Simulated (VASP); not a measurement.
# HfCo (Pm-3m) in VASP: single point with PBEsol

Aim: the single point of HfCo with PBEsol.

Everything below comes from runs of VASP 6.6.1. Logs are shortened: lines on timing, memory, paths and dates and some standing lists are left out, and cuts for length are marked.

**1. Starting point**

It takes space group Pm-3m (No. 221, cubic). The conventional cell has a = 3.164 Å, b = 3.164 Å, c = 3.164 Å, α = 90.00°, β = 90.00°, γ = 90.00°. Hf (site symmetry m-3m) has 8 Co at 2.74 Å as nearest neighbours. Co (site symmetry m-3m) has 8 Hf at 2.74 Å as nearest neighbours.

**2. Single point, PBEsol, collinear spin, typed start**

INCAR reads:

```
PREC = Accurate
ENCUT = 520
EDIFF = 1E-6
ISMEAR = -1
SIGMA = 0.05
LREAL = False
LASPH = True
NELM = 150
ALGO = Normal
ISIF = 2
LWAVE = False
LCHARG = False
ISPIN = 2
MAGMOM = 0 2
LORBIT = 11
LMAXMIX = 4
GGA = PS
NBANDS = 20
```

KPOINTS reads:

```
Automatic mesh
0
Gamma
  12 12 12
```

POSCAR reads:

```
HfCo
1.0
    3.1640000000      0.0000000000      0.0000000000
    0.0000000000      3.1640000000      0.0000000000
    0.0000000000      0.0000000000      3.1640000000
Hf Co
1 1
Direct
    0.5000000000      0.5000000000      0.5000000000
    0.0000000000      0.0000000000      0.0000000000
```

Potentials or basis: VASP PAW PBE potentials, release 64 (Hf_pv, Co).

On the command line:

```console
$ cat potpaw_PBE.64/Hf_pv/POTCAR potpaw_PBE.64/Co/POTCAR > POTCAR
$ mpirun -np 1 vasp_std > vasp.out
```

OUTCAR:

```text
PREC = Accurate
   ENCUT = 520
   EDIFF = 1E-6
   ISMEAR = -1
   LREAL = False
   LASPH = True
   NELM = 150
   ISIF = 2
   ISPIN = 2
   LORBIT = 11
   GGA = PS

 ion  position               nearest neighbor table
   1  0.500  0.500  0.500-   2 2.74   2 2.74   2 2.74   2 2.74   2 2.74   2 2.74   2 2.74   2 2.74

   2  0.000  0.000  0.000-   1 2.74   1 2.74   1 2.74   1 2.74   1 2.74   1 2.74   1 2.74   1 2.74

  LATTYP: Found a simple cubic cell.
 ALAT       =     3.1640000000

  Lattice vectors:

 A1 = (   3.1640000000,   0.0000000000,   0.0000000000)
 A2 = (   0.0000000000,   3.1640000000,   0.0000000000)
 A3 = (   0.0000000000,   0.0000000000,   3.1640000000)

Analysis of symmetry for initial positions (statically):
=====================================================================
 Subroutine PRICEL returns:
 Original cell was already a primitive cell.

 Routine SETGRP: Setting up the symmetry group for a
 simple cubic supercell.

 Subroutine GETGRP returns: Found 48 space group operations
 (whereof 48 operations were pure point group operations)
 out of a pool of 48 trial point group operations.

The static configuration has the point symmetry O_h .

Analysis of symmetry for dynamics (positions and initial velocities):
=====================================================================
 Subroutine PRICEL returns:
 Original cell was already a primitive cell.

 Routine SETGRP: Setting up the symmetry group for a
 simple cubic supercell.

 Subroutine GETGRP returns: Found 48 space group operations
 (whereof 48 operations were pure point group operations)
 out of a pool of 48 trial point group operations.

The dynamic configuration has the point symmetry O_h .

Analysis of structural, dynamic, and magnetic symmetry:
=====================================================================
 Subroutine PRICEL returns:
 Original cell was already a primitive cell.

 Routine SETGRP: Setting up the symmetry group for a
 simple cubic supercell.

 Subroutine GETGRP returns: Found 48 space group operations
 (whereof 48 operations were pure point group operations)
 out of a pool of 48 trial point group operations.

The overall configuration has the point symmetry O_h .

 Subroutine INISYM returns: Found 48 space group operations
 (whereof 48 operations are pure point group operations),
 and found     1 'primitive' translations

----------------------------------------------------------------------------------------

                                     Primitive cell

  volume of cell :      31.6745

  direct lattice vectors                    reciprocal lattice vectors
     3.164000000  0.000000000  0.000000000     0.316055626  0.000000000  0.000000000
     0.000000000  3.164000000  0.000000000     0.000000000  0.316055626  0.000000000
     0.000000000  0.000000000  3.164000000     0.000000000  0.000000000  0.316055626

  length of vectors
     3.164000000  3.164000000  3.164000000     0.316055626  0.316055626  0.316055626

  position of ions in fractional coordinates (direct lattice)
     0.500000000  0.500000000  0.500000000
     0.000000000  0.000000000  0.000000000

  ion indices of the primitive-cell ions
   primitive index   ion index
                 1           1
                 2           2

----------------------------------------------------------------------------------------

 KPOINTS: Automatic mesh

Automatic generation of k-mesh.
 Grid dimensions read from file:
 generate k-points for:   12   12   12

 Generating k-lattice:

  Cartesian coordinates                     Fractional coordinates (reciprocal lattice)
     0.026337969  0.000000000  0.000000000     0.083333333  0.000000000  0.000000000
     0.000000000  0.026337969  0.000000000     0.000000000  0.083333333  0.000000000
     0.000000000  0.000000000  0.026337969     0.000000000  0.000000000  0.083333333

  Length of vectors
     0.026337969  0.026337969  0.026337969

  Shift w.r.t. Gamma in fractional coordinates (k-lattice)
     0.000000000  0.000000000  0.000000000

 Subroutine IBZKPT returns following result:
 ===========================================

 Found     84 irreducible k-points:

 Following reciprocal coordinates:
            Coordinates               Weight
  0.000000  0.000000  0.000000      1.000000
  0.083333  0.000000  0.000000      6.000000
  0.166667  0.000000  0.000000      6.000000
  0.250000  0.000000  0.000000      6.000000
  0.333333  0.000000  0.000000      6.000000
  0.416667  0.000000  0.000000      6.000000
[... 16 lines left out ...]
  0.333333  0.333333  0.000000     12.000000
  0.416667  0.333333  0.000000     24.000000
 [... further k-points ...]
   k-points           NKPTS =     84   k-points in BZ     NKDIM =     84   number of bands    NBANDS=     20
   number of dos      NEDOS =    301   number of ions     NIONS =      2
   total plane-waves  NPLWV =  13824
   dimension x,y,z NGX =    24 NGY =   24 NGZ =   24
   dimension x,y,z NGXF=    48 NGYF=   48 NGZF=   48
   ions per type =               1   1
   NGX,Y,Z   is equivalent  to a cutoff of  12.61, 12.61, 12.61 a.u.
   NGXF,Y,Z  is equivalent  to a cutoff of  25.22, 25.22, 25.22 a.u.
 SYSTEM =  unknown system
   PREC   = accura    normal or accurate (medium, high low for compatibility)
   ISTART =      0    job   : 0-new  1-cont  2-samecut
   ICHARG =      2    charge: 1-file 2-atom 10-const
   ISPIN  =      2    spin polarized calculation?
   LNONCOLLINEAR =      F non collinear calculations
   LSORBIT =      F    spin-orbit coupling
   LASPH  =      T    aspherical Exc in radial PAW
   ENCUT  =  520.0 eV  38.22 Ry    6.18 a.u.   5.88  5.88  5.88*2*pi/ulx,y,z
   NELM   =    150;   NELMIN=  2; NELMDL= -5     # of ELM steps
   EDIFF  = 0.1E-05   stopping-criterion for ELM
   LREAL  =      F    real-space projection
   EDIFFG = 0.1E-04   stopping-criterion for IOM
   NSW    =      0    number of steps for IOM
   IBRION =     -1    ionic relax: 0-MD 1-quasi-New 2-CG
   NFREE  =      0    steps in history (QN), initial steepest desc. (CG)
   ISIF   =      2    stress and relaxation
   ISYM   =      2    0-nonsym 1-usesym 2-fastsym
   POTIM  = 0.5000    time-step for ionic-motion
   TEBEG  =    0.0;   TEEND  =   0.0 temperature during run
   PSTRESS=    0.0 pullay stress
   NELECT =      19.0000    total number of electrons
   NUPDOWN=      -1.0000    fix difference up-down
   EMIN   =  10.00;   EMAX   =-10.00  energy-range for DOS
   EFERMI =   0.00;   METHOD = LEGACY
   ISMEAR =    -1;   SIGMA  =   0.05  broadening in eV -4-tet -1-fermi 0-gaus
   EFERMI_NEDOS =   21; number of points for ismear=-14 and -15
   IALGO  =     38    algorithm
   IMIX   =      4    mixing-type and parameters
     AMIX     =   0.40;   BMIX     =  1.00
     AMIX_MAG =   1.60;   BMIX_MAG =  1.00
  volume/ion in A,a.u.               =      15.84       106.87
  Fermi-wavevector in a.u.,A,eV,Ry     =   1.380669  2.609086 25.936061  1.906247
  Thomas-Fermi vector in A             =   2.505525
   LORBIT       =     11    0 simple, 1 ext, 2 COOP (PROOUT), +10 PAW based schemes
   GGA     = PS    functional components
   LHFCALC =     F    Hartree Fock is set to
   AEXX    =    0.0000 exact exchange contribution
   IVDW    =     0    specifies the selected vdW correction
   LEPSILON=     F    determine dielectric tensor
   LRPA    =     F    only Hartree local field effects (RPA)
 spin polarized calculation
  energy-cutoff  :      520.00
  volume of cell :       31.67
 maximum number of plane-waves:       876
 NGX is ok and might be reduce to    24
   NGX = 11   NGY = 11   NGZ = 11

 number of electron      18.9999989 magnetization       0.0344206

 number of electron      18.9999991 magnetization      -0.4784933

 Free energy of the ion-electron system (eV)
  ---------------------------------------------------
  ext. energy  EPLUGINS =         0.00000000
  ---------------------------------------------------
  free energy    TOTEN  =       -19.01452872 eV

  energy without entropy =      -18.99731235  energy(sigma->0) =      -19.00592053

 E-fermi :   6.9711     XC(G=0): -12.3774

 val. band max:        6.9691501507   @ k =   0.5000   0.4167   0.0833
 cond. band min:       6.9734219466   @ k =   0.5000   0.1667   0.0833
 fundamental gap:      0.0042717959
 Fermi energy:         6.9711379695

 spin component 1

 k-point     1 :       0.0000    0.0000    0.0000
  band No.  band energies     occupation
      1     -23.4617      1.00000
      2     -23.4617      1.00000
      3     -23.4617      1.00000
      4      -1.2051      1.00000
      5       3.3917      1.00000
      6       3.3917      1.00000
[... 12 lines left out ...]
     19      22.5371      0.00000
     20      24.0117      0.00000

 k-point     2 :       0.0833    0.0000    0.0000
  band No.  band energies     occupation
      1     -23.4942      1.00000
      2     -23.4593      1.00000
      3     -23.4593      1.00000
      4      -1.0574      1.00000
      5       3.4599      1.00000
      6       3.4725      1.00000
[... 12 lines left out ...]
     19      22.6425      0.00000
     20      22.9008      0.00000

 k-point     3 :       0.1667    0.0000    0.0000
  band No.  band energies     occupation
      1     -23.5821      1.00000
      2     -23.4526      1.00000
      3     -23.4526      1.00000
      4      -0.6307      1.00000
      5       3.6610      1.00000
      6       3.6808      1.00000
[... 12 lines left out ...]
     19      21.2855      0.00000
     20      23.0828      0.00000

 k-point     4 :       0.2500    0.0000    0.0000
  band No.  band energies     occupation
      1     -23.6999      1.00000
      2     -23.4435      1.00000
      3     -23.4435      1.00000
      4       0.0302      1.00000
      5       3.9112      1.00000
      6       3.9835      1.00000
[... 429 lines left out ...]
 k-point    23 :       0.3333    0.3333    0.0000
  band No.  band energies     occupation
      1     -23.7759      1.00000
      2     -23.7623      1.00000
      3     -23.4032      1.00000
      4       2.1650      1.00000
      5       3.5359      1.00000
      6       5.0728      1.00000
[... 12 lines left out ...]
     19      20.9883      0.00000
     20      22.5171      0.00000

 k-point    24 :       0.4167    0.3333    0.0000
  band No.  band energies     occupation
      1     -23.8480      1.00000
      2     -23.7575      1.00000
      3     -23.3956      1.00000
      4       2.5272      1.00000
      5       3.2531      1.00000
      6       5.0132      1.00000
[... 12 lines left out ...]
     19      20.8358      0.00000
     20      21.0368      0.00000

 [... further k-points ...]

 spin component 2

 k-point     1 :       0.0000    0.0000    0.0000
  band No.  band energies     occupation
      1     -23.4380      1.00000
      2     -23.4380      1.00000
      3     -23.4380      1.00000
      4      -1.1989      1.00000
      5       3.0905      1.00000
      6       3.0905      1.00000
[... 12 lines left out ...]
     19      22.4578      0.00000
     20      23.9047      0.00000

 k-point     2 :       0.0833    0.0000    0.0000
  band No.  band energies     occupation
      1     -23.4703      1.00000
      2     -23.4355      1.00000
      3     -23.4355      1.00000
      4      -1.0514      1.00000
      5       3.1522      1.00000
      6       3.1665      1.00000
[... 12 lines left out ...]
     19      22.5810      0.00000
     20      22.8205      0.00000

 k-point     3 :       0.1667    0.0000    0.0000
  band No.  band energies     occupation
      1     -23.5577      1.00000
      2     -23.4289      1.00000
      3     -23.4289      1.00000
      4      -0.6248      1.00000
      5       3.3327      1.00000
      6       3.3651      1.00000
[... 12 lines left out ...]
     19      21.2013      0.00000
     20      23.0031      0.00000

 k-point     4 :       0.2500    0.0000    0.0000
  band No.  band energies     occupation
      1     -23.6749      1.00000
      2     -23.4198      1.00000
      3     -23.4198      1.00000
      4       0.0369      1.00000
      5       3.5975      1.00000
      6       3.6158      1.00000
[... 429 lines left out ...]
 k-point    23 :       0.3333    0.3333    0.0000
  band No.  band energies     occupation
      1     -23.7502      1.00000
      2     -23.7366      1.00000
      3     -23.3796      1.00000
      4       2.1188      1.00000
      5       3.3351      1.00000
      6       4.7790      1.00000
[... 12 lines left out ...]
     19      20.8991      0.00000
     20      22.5783      0.00000

 k-point    24 :       0.4167    0.3333    0.0000
  band No.  band energies     occupation
      1     -23.8219      1.00000
      2     -23.7319      1.00000
      3     -23.3720      1.00000
      4       2.4328      1.00000
      5       3.1136      1.00000
      6       4.7245      1.00000
[... 12 lines left out ...]
     19      20.7305      0.00000
     20      21.0558      0.00000

 [... further k-points ...]

------------------------ aborting loop because EDIFF is reached ----------------------------------------

  FORCE on cell =-STRESS in cart. coord.  units (eV):
  Direction    XX          YY          ZZ          XY          YZ          ZX
  --------------------------------------------------------------------------------------
  -------------------------------------------------------------------------------------
  Total       -1.7640122     -1.7640122     -1.7640122      0.0000000      0.0000000      0.0000000
  in kB      -89.2283229    -89.2283229    -89.2283229      0.0000000      0.0000000      0.0000000
  external PRESSURE =     -89.2283229 kB  Pullay stress =       0.0000000 kB

 VOLUME and BASIS-vectors are now :
 -----------------------------------------------------------------------------
  energy-cutoff  :      520.00
  volume of cell :       31.67
      direct lattice vectors                 reciprocal lattice vectors
     3.164000000  0.000000000  0.000000000     0.316055626  0.000000000  0.000000000
     0.000000000  3.164000000  0.000000000     0.000000000  0.316055626  0.000000000
     0.000000000  0.000000000  3.164000000     0.000000000  0.000000000  0.316055626

 POSITION                                       TOTAL-FORCE (eV/Angst)
 -----------------------------------------------------------------------------------
      1.58200      1.58200      1.58200         0.000000      0.000000      0.000000
      0.00000      0.00000      0.00000         0.000000      0.000000      0.000000
 -----------------------------------------------------------------------------------
    total drift:                                0.000000      0.000000     -0.000000

  FREE ENERGIE OF THE ION-ELECTRON SYSTEM (eV)
  ---------------------------------------------------
  free  energy   TOTEN  =       -19.0145287197 eV

  energy  without entropy=      -18.9973123495  energy(sigma->0) =      -19.00592053

 total charge

# of ion       s       p       d       tot
------------------------------------------
    1        0.395   6.498   1.545   8.438
    2        0.506   0.407   7.355   8.269
--------------------------------------------------
tot          0.901   6.905   8.901  16.706

 magnetization (x)

# of ion       s       p       d       tot
------------------------------------------
    1        0.001   0.017   0.041   0.059
    2       -0.020  -0.001  -0.538  -0.559
--------------------------------------------------
tot         -0.019   0.017  -0.497  -0.500
```

Run time: 38 s. Hardware: 1 thread of Intel Xeon 6975P-C (Granite Rapids), shared host; peak memory 0.21 GiB.

What came out:

* Free energy: -19.0145 eV
* Pressure: -8.9 GPa
* Band gap on the k mesh: none (metal or under the smearing width)
* Net moment: -0.48 μB per cell
* Site moments: Hf +0.06; Co -0.56 μB
* Valence electrons inside the program's atomic spheres: Hf 8.44; Co 8.27

Caveat: the PAW data sets were made with another functional, which shifts forces and pressure a little. Spin-orbit coupling is left out, which matters for the levels of Hf.
